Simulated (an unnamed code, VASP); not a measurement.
# Cross-check of ZrO2 (Cubic zirconia) between VASP and the unnamed code

Aim: how closely do two programs agree when they are given the same cell, functional and k mesh? The cell is taken from a series of runs on this material, whose earlier steps may have relaxed, scaled, displaced or heated it; both programs get it as it stands.

Calculated with the unnamed code; plane waves, with VASP 6.6.1 beside it; LDA.

## (1) Set-up

The structure is tetragonal, space group I4/mmm (No. 139). The conventional cell has a = 3.567 Å, b = 3.567 Å, c = 4.926 Å, α = 90.00°, β = 90.00°, γ = 90.00°. O has 4 Zr at 2.17 Å nearest. Nearest to Zr lie 8 O at 2.17 Å. Farther neighbours and most contacts between anions are not listed.

## (2) the unnamed code: zone-centre phonons, LDA, pair 1

The unnamed code runs on its PAW soft_1 files.

Second derivatives magnify differences that forces hide, and they need a tight electronic threshold.

The input, input.yaml:

```yaml
crystal:
  lattice:
    - [0.0, 2.5220805699, 2.4629721339]
    - [2.5220805699, 0.0, 2.4629721339]
    - [2.5220805699, 2.5220805699, 0.0]
  atoms:
    - { symbol: O, position: [0.25, 0.25, 0.25] }
    - { symbol: O, position: [0.75, 0.75, 0.75] }
    - { symbol: Zr, position: [0.0, 0.0, 0.0] }
kpoints:
  mp_grid: { grid: [8, 8, 8] }
hamiltonian:
  xc: lda
  pseudopotentials: { kind: paw, paw: { folder: soft_1 }, xc_functional: pbe }
scf:
  occupations: { method: fixed }
output:
  eigenvalues: true
phonons:
  method: dfpt
  dielectric: true
  rigid_motions: translations
```

Started as:

```bash
dft run input.yaml --threads 4 --pin off --max-ram 10240MiB --backend cpu --events-out ev --progress --plain --runs-dir out
```

Numbers of over 12 decimals in the logs are rounded to 6 here.

The log of the run:

```text
Engine: dft, x86_64-unknown-linux-gnu
Pseudopotentials: kind: paw
Pseudopotential: O, paw, valence charge 6, recommended cutoff 420 eV (normal), soft_1/O.paw
Pseudopotential: Zr, paw, valence charge 12, recommended cutoff 420 eV (normal), soft_1/Zr.paw
Functional definition: SPW92
  exchange = slater_x
  correlation = pw_c
Crystal: 3 atoms, lattice volume = 31.333 Å³
Basis set: ecut = 420 eV, 601 PW (Γ), exchange–correlation on 48×48×48 points (8 copies of the dense FFT grid, shifted against one another)
Bands: 16, of which v1, the nominal top of the filled ones, is band 12 counted from 1 (11 counted from 0)
Symmetry: 16 space group operations
k-points: 260 of 512 (irreducible under 1 space group operation, time reversal used)
Non-local potential: O, projectors of the file, l = 0: 2, l = 1: 2, l = 2: 1
Non-local potential: Zr, projectors of the file, l = 0: 3, l = 1: 2, l = 2: 2, l = 3: 1
PAW form: soft (Blöchl's): semilocal exchange-correlation on the pseudo side does not see the compensation charge
PAW frozen core: O, regenerated for the run's functional, and the local potential with it (the file was generated under x = pbe(κ = 0.804, μ = 0.219515), c = pbe(β = 0.066725))
PAW frozen core: Zr, regenerated for the run's functional, and the local potential with it (the file was generated under x = pbe(κ = 0.804, μ = 0.219515), c = pbe(β = 0.066725))
PAW one-centre angular grid: O, 110 points (default); XC on 64 Gauss nodes
PAW one-centre angular grid: Zr, 590 points (default); XC on 64 Gauss nodes
Initial density: superposition of atomic densities (chi_scale 0.1, normalization cell, long waves kept (reshape's long-wave potential 0.00 eV rms))
Initial wavefunctions: pseudopotential atomic-orbital guess
Functional: x = slater, c = lda
SCF iter   1: F=—  HF=-5193.743967 eV  |F-HF|=—  |Δ(HF+E_count)|=         —  Δρ=5.76e-2  dr2=9.72e-1  ethr=3.10e-3  ⟨swp⟩=4.0  Hψ=18426  notcnv=0  defer=518
preconditioner: auto → none  [insulator: Δε(μ)=3.497 eV  Ē_g=17.709 eV  n_scr=14 (ndim 8)  ℏωp=31.1 eV  f_vac=0.000  ε∞_Penn≈4.1]
SCF iter   2: F=—  HF=-5193.586668 eV  |F-HF|=—  |Δ(HF+E_count)|=   1.57e-1  Δρ=3.69e-2  dr2=2.29e-1  ethr=3.10e-3  ⟨swp⟩=2.6  Hψ=8459  notcnv=0  defer=520
SCF iter   3: F=—  HF=-5193.575481 eV  |F-HF|=—  |Δ(HF+E_count)|=   1.12e-2  Δρ=1.75e-2  dr2=1.07e-1  ethr=9.53e-4  ⟨swp⟩=2.0  Hψ=6703  notcnv=0  defer=520
SCF iter   4: F=—  HF=-5193.557044 eV  |F-HF|=—  |Δ(HF+E_count)|=   1.84e-2  Δρ=2.72e-3  dr2=1.09e-3  ethr=4.47e-4  ⟨swp⟩=2.0  Hψ=6340  notcnv=0  defer=520
SCF iter   5: F=—  HF=-5193.557488 eV  |F-HF|=—  |Δ(HF+E_count)|=   4.44e-4  Δρ=3.33e-4  dr2=1.98e-5  ethr=4.55e-6  ⟨swp⟩=2.0  Hψ=8174  notcnv=0  defer=520
SCF iter   6: F=—  HF=-5193.557491 eV  |F-HF|=—  |Δ(HF+E_count)|=   3.60e-6  Δρ=8.76e-5  dr2=2.80e-6  ethr=8.25e-8  ⟨swp⟩=2.0  Hψ=7083  notcnv=0  defer=42
SCF iter   7: F=—  HF=-5193.557490 eV  |F-HF|=—  |Δ(HF+E_count)|=   9.11e-7  Δρ=1.94e-5  dr2=1.40e-7  ethr=1.17e-8  ⟨swp⟩=3.0  Hψ=7649  notcnv=0  defer=8
SCF iter   8: F=—  HF=-5193.557490 eV  |F-HF|=—  |Δ(HF+E_count)|=   3.92e-8  Δρ=2.15e-6  dr2=1.65e-9  ethr=5.83e-10  ⟨swp⟩=3.0  Hψ=7735  notcnv=0  defer=8
SCF iter   9: F=-5193.557490 eV  HF=-5193.557490 eV  |F-HF|=6.37e-12  |Δ(HF+E_count)|=  4.69e-10  Δρ=1.70e-7  dr2=8.11e-12  ethr=1.00e-12  ⟨swp⟩=9.0  Hψ=25163  notcnv=0
SCF 1 converged in 9 iterations: F = -5193.557490 eV  dr2 = 8.11e-12
  greatest PAW one-centre occupation: 0.994 electrons in one spin orbital (limit 2), on the Zr atom at site 2 (counted from 0), in its partial waves of l = 0
NSCF: frozen V_eff on 3 k-points
DFPT response loops at Γ: preconditioner auto → none (the input reference at scf.mixing.eps_inf says where Resta's filter doesn't serve); β = 0.50; Broyden in place of MSR1
SCF converged after 9 iterations
Free energy (F): -5193.557490 eV
Harris-Foulkes:  -5193.557490 eV  (|F-HF|=6.37e-12)
Internal energy: -5193.557490 eV  (E = F + TS)
E sigma→0 (E₀):  -5193.557490 eV
Fermi energy:    12.771427 eV
--- Per-component energies (eV) ---
  E_band       = -48.713406
  E_kinetic    = 657.629865
  E_local      = -1076.032718  (includes V_loc(G=0)·N_el)
  E_nonlocal   = 184.682041
  E_hartree    = 369.248767
  E_xc         = -297.530633
  E_vxc        = -367.632391  (∫ρ·V_xc dr)
  E_paw        = -3162.103477  (= ΣΔE_a)
  E_vpaw       = -185.859341  (= ΣTr[D̂ρ^β])
  E_aug_tail   = 0.001594  (compensation charges beyond the density's cutoff)
  E_ewald      = -1870.017173
  E_core_change = 0.564243  (= ΣΔE_core)
  E_smearing   = -0.000000  (= −TS)
  E_closure    = 0.000000  (closes the sum)
  Σ components = -5193.557490   (vs F -5193.557490, Δ=0.00e0)
--- Band table (eV; the first three rows and the last of 260) ---
  k-point 0: bands = [... 8 lower, 7.0173, 11.9192, 11.9192, 12.2408, 15.8438, 16.0716, 19.3508, 22.5929]
  k-point 1: bands = [... 8 lower, 7.4754, 11.5724, 11.6203, 11.8941, 16.1897, 16.3823, 19.8113, 22.0061]
  k-point 2: bands = [... 8 lower, 8.5586, 10.8752, 11.1308, 11.2945, 16.7101, 16.7950, 19.6667, 21.8537]
  k-point 259: bands = [... 8 lower, 9.9238, 10.0297, 10.8883, 10.8955, 16.6387, 16.7336, 19.1701, 21.4897]
--- Phonons (Γ-DFPT): 4 representative perturbations + reference, on 260 of 512 k-points (Σ response iterations 12) ---
  k mesh reduced under 1 symmetry operation, with k and −k counted as one. Each operation leaves every solved perturbation unchanged. A smaller set is not considered because the run solves the response to a homogeneous field
  ASR residual: 1.110e-4 → 0.000e0 eV/Å²; symmetrization residual: 1.908e-6 eV/Å²
  ASR residual per site (eV/Å²): 4.33e-5 4.33e-5 1.11e-4
  Γ frequencies (cm⁻¹): 0.00 0.00 0.00 275.58 276.06 276.06 577.86 577.86 618.33
  ε∞ (high-frequency dielectric tensor):
        5.849281     0.000000     0.000000
        0.000000     5.849281    -0.000000
        0.000000    -0.000000     5.693414
  ε⁰ (static dielectric tensor: ions relaxed, cell fixed):
       35.112249     0.000000    -0.000000
        0.000000    35.112249     0.000000
       -0.000000     0.000000    33.567684
  ε⁰ − ε∞ (ionic part):
       29.262967     0.000000    -0.000000
        0.000000    29.262967     0.000000
       -0.000000     0.000000    27.874269
  softest optical mode at Γ: 275.58 cm⁻¹; the repairs (sum rule, projections) moved no ω² at Γ by more than (1.01 cm⁻¹)²
  Born effective charges Z* (e; rows j = field, columns β = displacement):
    site 0:
        -2.89999    0.00000    0.00000
         0.00000   -2.89999    0.00000
        -0.00000   -0.00000   -2.82541
    site 1:
        -2.89999    0.00000    0.00000
         0.00000   -2.89999    0.00000
         0.00000   -0.00000   -2.82541
    site 2:
         5.79998    0.00000    0.00000
         0.00000    5.79998    0.00000
        -0.00000    0.00000    5.65082
  Z* charge neutrality: 3.190e-6 e pre-enforcement
  k-mesh period / interband length: 28.2 Å / 1.38 Å = 20.41 at k = (0.0000, 0.0000, 0.0000), direct gap 3.603 eV — 14 or more, which is no proof of convergence
  optical modes at Γ without the LO–TO term, one row a degenerate level:
      ω (cm⁻¹)  modes    IR ((D/Å)²/amu)
        275.58      1            31.0989
        276.06      2            65.5245
        577.86      2             0.0000
        618.33      1             0.0000
  optical modes at Γ + LO–TO along q̂ = [1.0000, 0.0000, 0.0000]:
      ω (cm⁻¹)  modes    IR ((D/Å)²/amu)
        275.58      1            31.0989
        276.06      1            32.7623
[...]
optical modes at Γ + LO–TO along q̂ = [0.0000, 1.0000, 0.0000]:
      ω (cm⁻¹)  modes    IR ((D/Å)²/amu)
[...]
276.06      1            32.7623
        577.86      2             0.0000
        618.33      1             0.0000
        676.37      1            32.7623
  optical modes at Γ + LO–TO along q̂ = [0.0000, 0.0000, 1.0000]:
      ω (cm⁻¹)  modes    IR ((D/Å)²/amu)
        276.06      2            65.5245
        577.86      2             0.0000
        618.33      1             0.0000
        669.15      1            31.0989
```

The job ended after 61 s (4 threads of Intel Xeon at 2.50GHz (Skylake/Cascade Lake), shared host; peak memory 0.77 GiB).

Reading the cycles: dr2 is the Hartree energy of the density residual (eV), the measure of convergence; HF is the Harris–Foulkes estimate of the energy, which meets the free energy F at convergence.

(Part 1 of 3 ends here.)

[Lines on the potential files, build, host, timing and source positions are cut from VASP's logs without a mark.]

[Logs are printed without paths, hosts, clocks, repeated set-up lines and the standing remarks that a program may print on its own settings, such as how far it seeks lower states.]

[Hosts, paths, dates, database ids (printed as entryN), source tags and the programs' standing remarks are cut or masked in the printed files.]

[VASP runs that did not converge can be left out without a line of their own.]
